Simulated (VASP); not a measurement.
Write the native input for VASP 6.6.1 that does the following.

* Task: md scan
* Functional: PBEsol
* Potentials or basis: VASP PAW PBE potentials, release 64 (Au, Mg)
* Cutoff: 270 eV
* k mesh: 7 × 7 × 7
* Occupations: methfessel-paxton, width 0.4 eV
* Spin: no spin polarisation
* Mode name: optical mode at Gamma along x
* Step ang: 0.08
* Start ang: -0.32
* Mode mass amu: 21.6353
* Ladder: scan
* Ladder role: point
* Ladder axis: PREC and LREAL
* Ladder value: Normal, reciprocal space
* Further INCAR settings: PREC = Normal; ALGO = Normal; EDIFF = 0.001; ISYM = 0; IBRION = 0; POTIM = 1; NSW = 9

The structure of MgAu lies in POSCAR:

```
MgAu
1.0
    3.2590000000      0.0000000000      0.0000000000
    0.0000000000      3.2590000000      0.0000000000
    0.0000000000      0.0000000000      3.2590000000
Au Mg
1 1
Direct
   -0.0107853844      0.0000000000      0.0000000000
    0.5874042443      0.5000000000      0.5000000000

    0.0087873919   0.0000000000   0.0000000000
   -0.0712126081   0.0000000000   0.0000000000
```

One way to write it, as run:

INCAR

```
GGA = PS
PREC = Normal
ENCUT = 270
EDIFF = 0.001
ALGO = Normal
LREAL = False
LASPH = True
ISMEAR = 1
SIGMA = 0.4
ISYM = 0
LWAVE = False
LCHARG = False
IBRION = 0
SMASS = -2
POTIM = 1
NSW = 9
NELMIN = 4
KPAR = 2
```

KPOINTS

```
Automatic mesh
0
Gamma
  7 7 7
  0 0 0
```

Potentials or basis: VASP PAW PBE potentials, release 64 (Au, Mg).

The run is started by

```bash
$ cat potpaw_PBE.64/Au/POTCAR potpaw_PBE.64/Mg/POTCAR > POTCAR
$ mpirun -np 2 vasp_std > vasp.out
```

It took 15 s on 2 MPI ranks on Intel(R) Xeon(R) Platinum 8375C CPU @ 2.90GHz (Ice Lake) (shared host), peak memory 0.16 GiB a rank.
